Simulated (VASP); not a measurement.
## LaP2Ru2: the relaxed cell at several levels

Wanted: equilibrium cells of LaP2Ru2 at many levels, with their cost. The levels: LDA, PBEsol, r2SCAN, r2SCAN + rVV10 and SCAN. The start is a computed cell from the Materials Project.

Program: VASP 6.6.1. Level of theory: LDA; plane waves and PAW (La, P, Ru_pv), in the first sound run; inputs show where later runs differ. Results are calculated unless marked as measured.

### Step 1. The structure

Before any relaxation, the start is as follows. Symmetry: I4/mmm, No. 139, tetragonal system. The conventional cell has a = 4.025 Å, b = 4.025 Å, c = 10.951 Å, α = 90.00°, β = 90.00°, γ = 90.00°. Nearest to La lie 10 P at 3.26 to 3.89 Å and 8 Ru at 3.40 Å. Nearest to P lie 4 Ru at 2.32 Å and 5 P at 3.18 to 3.66 Å and 5 La at 3.26 to 3.89 Å. Nearest to Ru lie 4 P at 2.32 Å and 4 Ru at 2.85 Å and 4 La at 3.40 Å. Farther neighbours are not listed.

As a file:

```xyz
5
Lattice="-2.0127 2.0127 5.4756 2.0127 -2.0127 5.4756 2.0127 2.0127 -5.4756" Properties=species:S:1:pos:R:3 pbc="T T T"
La    0.0000    0.0000    0.0000
P     0.0000    0.0000    7.0645
P     0.0000    0.0000    3.8867
Ru    0.0000    2.0127    2.7378
Ru    2.0127    0.0000    2.7378
```

### Step 2. Relaxation with LDA

Properties are meant for the cell that this level of theory prefers, so cell and atoms are relaxed first (ISIF = 3) until forces and stress are small; EDIFFG sets the threshold. LDA, the lowest rung, knows the local density alone.

Contents of INCAR:

```
SYSTEM = LaP2Ru2
PREC = Accurate
ENCUT = 520
EDIFF = 1E-06
NELM = 100
ISMEAR = -1
SIGMA = 0.05
LREAL = .FALSE.
ALGO = Normal
GGA = CA
NBANDS = 30
LASPH = .TRUE.
LORBIT = 11
LWAVE = .FALSE.
LCHARG = .FALSE.
KPAR = 4
IBRION = 2
NSW = 60
ISIF = 3
EDIFFG = -0.01
```

Contents of POSCAR:

```
LaP2Ru2
1.0
   -2.0127148974      2.0127148974      5.4756243684
    2.0127148974     -2.0127148974      5.4756243684
    2.0127148974      2.0127148974     -5.4756243684
La P Ru
1 2 2
Direct
    0.0000000000      0.0000000000      0.0000000000
    0.6450897600      0.6450897600      0.0000000000
    0.3549102400      0.3549102400      0.0000000000
    0.7500000000      0.2500000000      0.5000000000
    0.2500000000      0.7500000000      0.5000000000
```

Contents of KPOINTS:

```
Automatic mesh
0
Gamma
9 9 9
0 0 0
```

Potentials, in the order of the species: La, P and Ru_pv (PBE family, release 64).

On the command line:

```bash
> mpirun -np 4 vasp_std
```

Log:

```text
[banner, memory and clock lines left out]
running    4 mpi-ranks, on    1 nodes
 distrk:  each k-point on    1 cores,    4 groups
 distr:  one band on    1 cores,    1 groups

 POSCAR found type information on POSCAR LaP Ru
 POSCAR found :  3 types and       5 ions
|                                                                             |
|               ----> ADVICE to this user running VASP <----                  |
|                                                                             |
|     You enforced a specific xc type in the INCAR file but a different       |
|     [... a line on the potential file left out ...]
|     I HOPE YOU KNOW WHAT YOU ARE DOING!                                     |
|                                                                             |

 LDA part: xc-table for (Slater(with rela. corr.)+CA(PZ))
 , standard interpolation
 POSCAR, INCAR and KPOINTS ok, starting setup
 FFT: planning ... GRIDC
 FFT: planning ... GRID_SOFT
 FFT: planning ... GRID
 WAVECAR not read
 entering main loop
       N       E                     dE             d eps       ncg     rms          rms(c)
DAV:   1     0.477292091299E+03    0.47729E+03   -0.23883E+04  5684   0.227E+03
DAV:   2     0.251116411001E+02   -0.45218E+03   -0.42800E+03  5140   0.468E+02
DAV:   3    -0.391903225943E+02   -0.64302E+02   -0.60235E+02  6262   0.155E+02
DAV:   4    -0.459011407060E+02   -0.67108E+01   -0.62262E+01  8152   0.416E+01
DAV:   5    -0.463830926829E+02   -0.48195E+00   -0.44291E+00  6990   0.920E+00    0.263E+01
DAV:   6    -0.452986583638E+02    0.10844E+01   -0.24437E+01  6456   0.295E+01    0.701E+00
DAV:   7    -0.445658499865E+02    0.73281E+00   -0.75778E+00  6984   0.191E+01    0.711E+00
DAV:   8    -0.444923674986E+02    0.73482E-01   -0.77916E-01  7078   0.569E+00    0.185E+00
DAV:   9    -0.444724815757E+02    0.19886E-01   -0.11518E-01  6330   0.199E+00    0.395E-01
DAV:  10    -0.444725182820E+02   -0.36706E-04   -0.10505E-02  7464   0.703E-01    0.101E-01
DAV:  11    -0.444725106135E+02    0.76685E-05   -0.83567E-04  6728   0.170E-01    0.518E-02
DAV:  12    -0.444725056460E+02    0.49675E-05   -0.21196E-04  8054   0.107E-01    0.328E-02
DAV:  13    -0.444725034604E+02    0.21856E-05   -0.17073E-05  6594   0.264E-02    0.126E-02
DAV:  14    -0.444725028140E+02    0.64645E-06   -0.53428E-06  5606   0.170E-02
   1 F= -.44472503E+02 E0= -.44460748E+02  d E =-.444725E+02
 curvature:   0.00 expect dE= 0.000E+00 dE for cont linesearch  0.000E+00
 trial: gam= 0.00000 g(F)=  0.489E-04 g(S)=  0.285E+00 ort = 0.000E+00 (trialstep = 0.100E+01)
 search vector abs. value=  0.285E+00
 bond charge predicted
       N       E                     dE             d eps       ncg     rms          rms(c)
DAV:   1    -0.502913255881E+02   -0.58188E+01   -0.11731E+02  5272   0.948E+01    0.308E+01
DAV:   2    -0.458240616860E+02    0.44673E+01   -0.46305E+01  6758   0.561E+01    0.109E+01
DAV:   3    -0.444453301192E+02    0.13787E+01   -0.71784E+00  7002   0.219E+01    0.330E+00
DAV:   4    -0.443425076130E+02    0.10282E+00   -0.10694E+00  7128   0.675E+00    0.220E+00
DAV:   5    -0.443457443459E+02   -0.32367E-02   -0.13153E-01  6828   0.257E+00    0.204E+00
DAV:   6    -0.443406564007E+02    0.50879E-02   -0.63644E-02  8104   0.163E+00    0.414E-01
DAV:   7    -0.443418152572E+02   -0.11589E-02   -0.10189E-02  6896   0.646E-01    0.213E-01
DAV:   8    -0.443415906464E+02    0.22461E-03   -0.20255E-03  7400   0.316E-01    0.857E-02
DAV:   9    -0.443416430382E+02   -0.52392E-04   -0.28499E-04  7336   0.898E-02    0.245E-02
DAV:  10    -0.443416334630E+02    0.95752E-05   -0.11214E-04  8080   0.752E-02    0.124E-02
DAV:  11    -0.443416329414E+02    0.52168E-06   -0.15291E-05  6616   0.295E-02    0.917E-03
DAV:  12    -0.443416328016E+02    0.13971E-06   -0.16864E-06  4120   0.123E-02
   2 F= -.44341633E+02 E0= -.44331555E+02  d E =0.130870E+00
[... from here on, the cycles between the ionic steps are left out ...]
   3 F= -.44525112E+02 E0= -.44514003E+02  d E =-.526091E-01
   4 F= -.44525131E+02 E0= -.44514034E+02  d E =-.526282E-01
   5 F= -.44542024E+02 E0= -.44531354E+02  d E =-.168929E-01
   6 F= -.44551562E+02 E0= -.44541488E+02  d E =-.264310E-01
   7 F= -.44556171E+02 E0= -.44546366E+02  d E =-.460946E-02
   8 F= -.44556356E+02 E0= -.44546623E+02  d E =-.479447E-02
   9 F= -.44554689E+02 E0= -.44545220E+02  d E =0.166791E-02
  10 F= -.44556694E+02 E0= -.44547034E+02  d E =-.337508E-03
  11 F= -.44556694E+02 E0= -.44547036E+02  d E =-.337452E-03
  12 F= -.44556187E+02 E0= -.44546622E+02  d E =0.169063E-03
  13 F= -.44556693E+02 E0= -.44547037E+02  d E =-.336926E-03
  14 F= -.44556723E+02 E0= -.44547086E+02  d E =-.295544E-04
 trial-energy change:   -0.000030  1 .order   -0.000030   -0.000038   -0.000021
 step:   2.2353(harm=  2.2353)  dis= 0.00202  next Energy=   -44.556735 (dE=-0.417E-04)
 bond charge predicted
       N       E                     dE             d eps       ncg     rms          rms(c)
DAV:   1    -0.445569353083E+02   -0.21242E-03   -0.66353E-03  5502   0.719E-01    0.110E-01
DAV:   2    -0.445568000584E+02    0.13525E-03   -0.20823E-03  6984   0.420E-01    0.698E-02
DAV:   3    -0.445567413738E+02    0.58685E-04   -0.27725E-04  7444   0.131E-01    0.223E-02
DAV:   4    -0.445567349868E+02    0.63871E-05   -0.46437E-05  7744   0.435E-02    0.848E-03
DAV:   5    -0.445567351263E+02   -0.13956E-06   -0.20926E-06  4320   0.110E-02
  15 F= -.44556735E+02 E0= -.44547122E+02  d E =-.417547E-04
 curvature:  -1.42 expect dE=-0.318E-04 dE for cont linesearch -0.271E-08
 trial: gam= 0.34790 g(F)=  0.884E-07 g(S)=  0.224E-04 ort =-0.301E-06 (trialstep = 0.127E+01)
 search vector abs. value=  0.280E-04
 reached required accuracy - stopping structural energy minimisation
```

It took 7.9 min on 4 MPI ranks of Intel Xeon 6975P-C (Granite Rapids), shared host; peak memory 1.9 GiB; 31 min of CPU time.

The logs omit lines about the potential files and the build; timing stands in the text.

From OUTCAR (step 2):

```text
ion  position               nearest neighbor table
   1  0.000  0.000  0.000-   2 3.26   2 3.26   2 3.26   3 3.26   3 3.26   3 3.26   2 3.26   3 3.26
                             4 3.40   5 3.40   5 3.40   4 3.40   4 3.40   4 3.40   5 3.40   5 3.40
   2  0.645  0.645  0.000-   5 2.32   4 2.32   4 2.32   5 2.32   1 3.26   1 3.26   1 3.26   1 3.26

  LATTYP: Found a body centered tetragonal cell.
 ALAT       =     4.0254297948
 C/A-ratio  =     2.7205166392

 Subroutine GETGRP returns: Found 16 space group operations
 (whereof 16 operations were pure point group operations)

The static configuration has the point symmetry D_4h.

 Found     75 irreducible k-points:

   k-points           NKPTS =     75   k-points in BZ     NKDIM =     75   number of bands    NBANDS=     30

   dimension x,y,z NGX =    48 NGY =   48 NGZ =   48
   dimension x,y,z NGXF=    96 NGYF=   96 NGZF=   96

   ENCUT  =  520.0 eV  38.22 Ry    6.18 a.u.  11.47 11.47 11.47*2*pi/ulx,y,z

   NELECT =      49.0000    total number of electrons

 k-points in reciprocal lattice and weights: Automatic mesh
   0.00000000  0.00000000  0.00000000       0.001
   0.11111111  0.00000000  0.00000000       0.011
   0.22222222  0.00000000  0.00000000       0.011
   0.33333333 -0.00000000  0.00000000       0.011
   0.44444444  0.00000000  0.00000000       0.011
   0.11111111  0.11111111  0.00000000       0.011
   0.22222222  0.11111111 -0.00000000       0.022
   0.33333333  0.11111111  0.00000000       0.022
   0.44444444  0.11111111 -0.00000000       0.022
[...]
-0.44444444  0.44444444  0.44444444       0.005
  -0.44444444 -0.44444444  0.44444444       0.003

 average (electrostatic) potential at core
       1 -92.5729       2 -77.9461       3 -77.9461       4 -68.4346       5 -68.4346

 E-fermi :  10.9737

 k-point     1 :       0.0000    0.0000    0.0000
  band No.  band energies     occupation
    ...
     21       9.4472      2.00000
     22      10.0378      2.00000
     23      10.1248      2.00000
     24      10.1248      2.00000
     25      10.5488      1.99959
     26      12.1521      0.00000
     27      12.4376      0.00000
     28      12.4376      0.00000
     29      13.2438      0.00000
     30      13.2476      0.00000

 k-point     2 :       0.1111    0.0000    0.0000
  band No.  band energies     occupation
    ...
     21       9.4587      2.00000
     22       9.9871      2.00000
     23      10.0002      2.00000
     24      10.1323      2.00000
     25      10.5310      1.99971
     26      12.1010      0.00000
     27      12.2946      0.00000
     28      12.3846      0.00000
     29      13.2670      0.00000
     30      13.2718      0.00000

 k-point     3 :       0.2222    0.0000    0.0000
  band No.  band energies     occupation
    ...
     21       9.4302      2.00000
     22       9.5717      2.00000
     23       9.6288      2.00000
     24       9.9078      2.00000
     25      10.7096      1.98990
     26      11.7896      0.00000
     27      12.2766      0.00000
     28      12.4588      0.00000
     29      13.3291      0.00000
     30      13.3334      0.00000

  Total        0.0339585      0.0339585      0.0036500      0.0000000     -0.0000000      0.0000000
  in kB        0.6474707      0.6474707      0.0695920      0.0000000     -0.0000000      0.0000000
  external PRESSURE =       0.4548445 kB  Pullay stress =       0.0000000 kB

  energy-cutoff  :      520.00
  volume of cell :       84.03
      direct lattice vectors                 reciprocal lattice vectors
    -1.999571826  1.999571826  5.254172882     0.000000000  0.250053533  0.095162457
     1.999571826 -1.999571826  5.254172882     0.250053533  0.000000000  0.095162457
     1.999571826  1.999571826 -5.254172882     0.250053533  0.250053533  0.000000000

 POSITION                                       TOTAL-FORCE (eV/Angst)
 -----------------------------------------------------------------------------------
      0.00000      0.00000     -0.00000         0.000000      0.000000     -0.000000
      0.00000      0.00000      6.72741        -0.000000     -0.000000     -0.000957
      0.00000      0.00000      3.78093         0.000000      0.000000      0.000957
      0.00000      1.99957      2.62709         0.000000      0.000000     -0.000000
      1.99957      0.00000      2.62709         0.000000      0.000000      0.000000
 -----------------------------------------------------------------------------------
    total drift:                                0.000000     -0.000000      0.000000

  FREE ENERGIE OF THE ION-ELECTRON SYSTEM (eV)
  ---------------------------------------------------
  free  energy   TOTEN  =       -44.5567351263 eV

  energy  without entropy=      -44.5375083378  energy(sigma->0) =      -44.54712173

 reached required accuracy - stopping structural energy minimisation

 total charge
# of ion       s       p       d       f       tot
--------------------------------------------------
    1        2.039   5.625   0.750   0.175   8.589
    2        1.017   1.442   0.000   0.000   2.459
    3        1.017   1.442   0.000   0.000   2.459
    4        0.346   6.324   6.267   0.000  12.937
    5        0.346   6.324   6.267   0.000  12.937
--------------------------------------------------
tot          4.767  21.156  13.283   0.175  39.381

[... 3 further parts left out ...]
```

CONTCAR:

```
LaP2Ru2
   1.00000000000000
    -1.9995718256021264    1.9995718256021264    5.2541728821903293
     1.9995718256021264   -1.9995718256021264    5.2541728821903293
     1.9995718256021264    1.9995718256021264   -5.2541728821903293
  La              P               Ru
     1     2     2
Direct
     0.0000000000000000    0.0000000000000000    0.0000000000000000
     0.6401973239356037    0.6401973239356037    0.0000000000000000
     0.3598026760643966    0.3598026760643966    0.0000000000000000
     0.7500000000000000    0.2500000000000000    0.5000000000000000
     0.2500000000000000    0.7500000000000000    0.5000000000000000
```

This run has no spin polarisation. Its electron count is odd, so without a moment it is a metal by construction. The PAW data sets were made with PBE, though LDA sets exist; this is a small mismatch. The run keeps the 16 symmetry operations of its start, so it cannot find a distortion of lower symmetry.

Step by step:

| step | energy less that of the first step (eV) | largest force (eV/Å) | pressure (GPa) | volume (Å³) |
| --- | --- | --- | --- | --- |
| 1 | 0.0000 | 0.0225 | -5.67 | 88.73 |
| 2 | 0.1309 | 1.3523 | 12.57 | 80.91 |
| 3 | -0.0526 | 0.4472 | -0.11 | 85.90 |
| 4 | -0.0526 | 0.4559 | 0.00 | 85.84 |
| 5 | -0.0695 | 0.2313 | 0.02 | 85.26 |
| 6 | -0.0791 | 0.1083 | 0.13 | 84.35 |
| 7 | -0.0837 | 0.0455 | -0.36 | 84.33 |
| 8 | -0.0839 | 0.0302 | -0.48 | 84.33 |
| 9 | -0.0822 | 0.1402 | 1.14 | 83.58 |
| 10 | -0.0842 | 0.0188 | -0.01 | 84.11 |
| 11 | -0.0842 | 0.0195 | -0.01 | 84.11 |
| 12 | -0.0837 | 0.0795 | 0.56 | 83.84 |
| 13 | -0.0842 | 0.0206 | 0.01 | 84.10 |
| 14 | -0.0842 | 0.0114 | 0.03 | 84.07 |
| 15 | -0.0842 | 0.0010 | 0.05 | 84.03 |

| conventional cell, symmetrised | before | after | change |
| --- | --- | --- | --- |
| a (Å) | 4.025 | 3.999 | -0.7 % |
| b (Å) | 4.025 | 3.999 | -0.7 % |
| c (Å) | 10.951 | 10.508 | -4.0 % |
| volume (Å³/atom) | 17.75 | 16.81 | -5.3 % |

The atoms that moved most (Å, as changes of fractional coordinates times the final cell):

| atom | dx | dy | dz | length |
| --- | --- | --- | --- | --- |
| P2 | 0.000 | 0.000 | -0.051 | 0.051 |
| P3 | 0.000 | 0.000 | 0.051 | 0.051 |

Final coordinates:

```
La P Ru
1.0
    -1.99957    1.99957    5.25417
     1.99957   -1.99957    5.25417
     1.99957    1.99957   -5.25417
La P Ru
1 2 2
Direct
  0.00000 0.00000 0.00000
  0.64020 0.64020 0.00000
  0.35980 0.35980 0.00000
  0.75000 0.25000 0.50000
  0.25000 0.75000 0.50000
```

This step gave:

* electrons: 49
* bands: 30
* irreducible k-points: 75
* symmetry operations: 16
* free energy (TOTEN): -44.56 eV
* energy at zero smearing: -44.55 eV
* Fermi energy: 10.97 eV
* pressure: 0.04548 GPa
* metallic: yes
* SCF cycles over all ionic steps: 115

It ends with a largest force of 0.001 eV/Å and a pressure of 0.05 GPa. The conventional cell has a = 3.999 and c = 10.508 Å.

(Part 1 of 3 ends here.)

[Lines on the potential files, build, host, timing and source positions are cut from VASP's logs without a mark.]

[Logs are printed without paths, hosts, clocks, repeated set-up lines and the standing remarks that a program may print on its own settings, such as how far it seeks lower states.]

[Hosts, paths, dates, database ids (printed as entryN), source tags and the programs' standing remarks are cut or masked in the printed files.]

[A measured line is paired with the nearest computed mode of its activity, which favours agreement.]

[In band tables of VASP the shares of atoms and orbitals are scaled to a sum of 1 inside the atoms' spheres.]
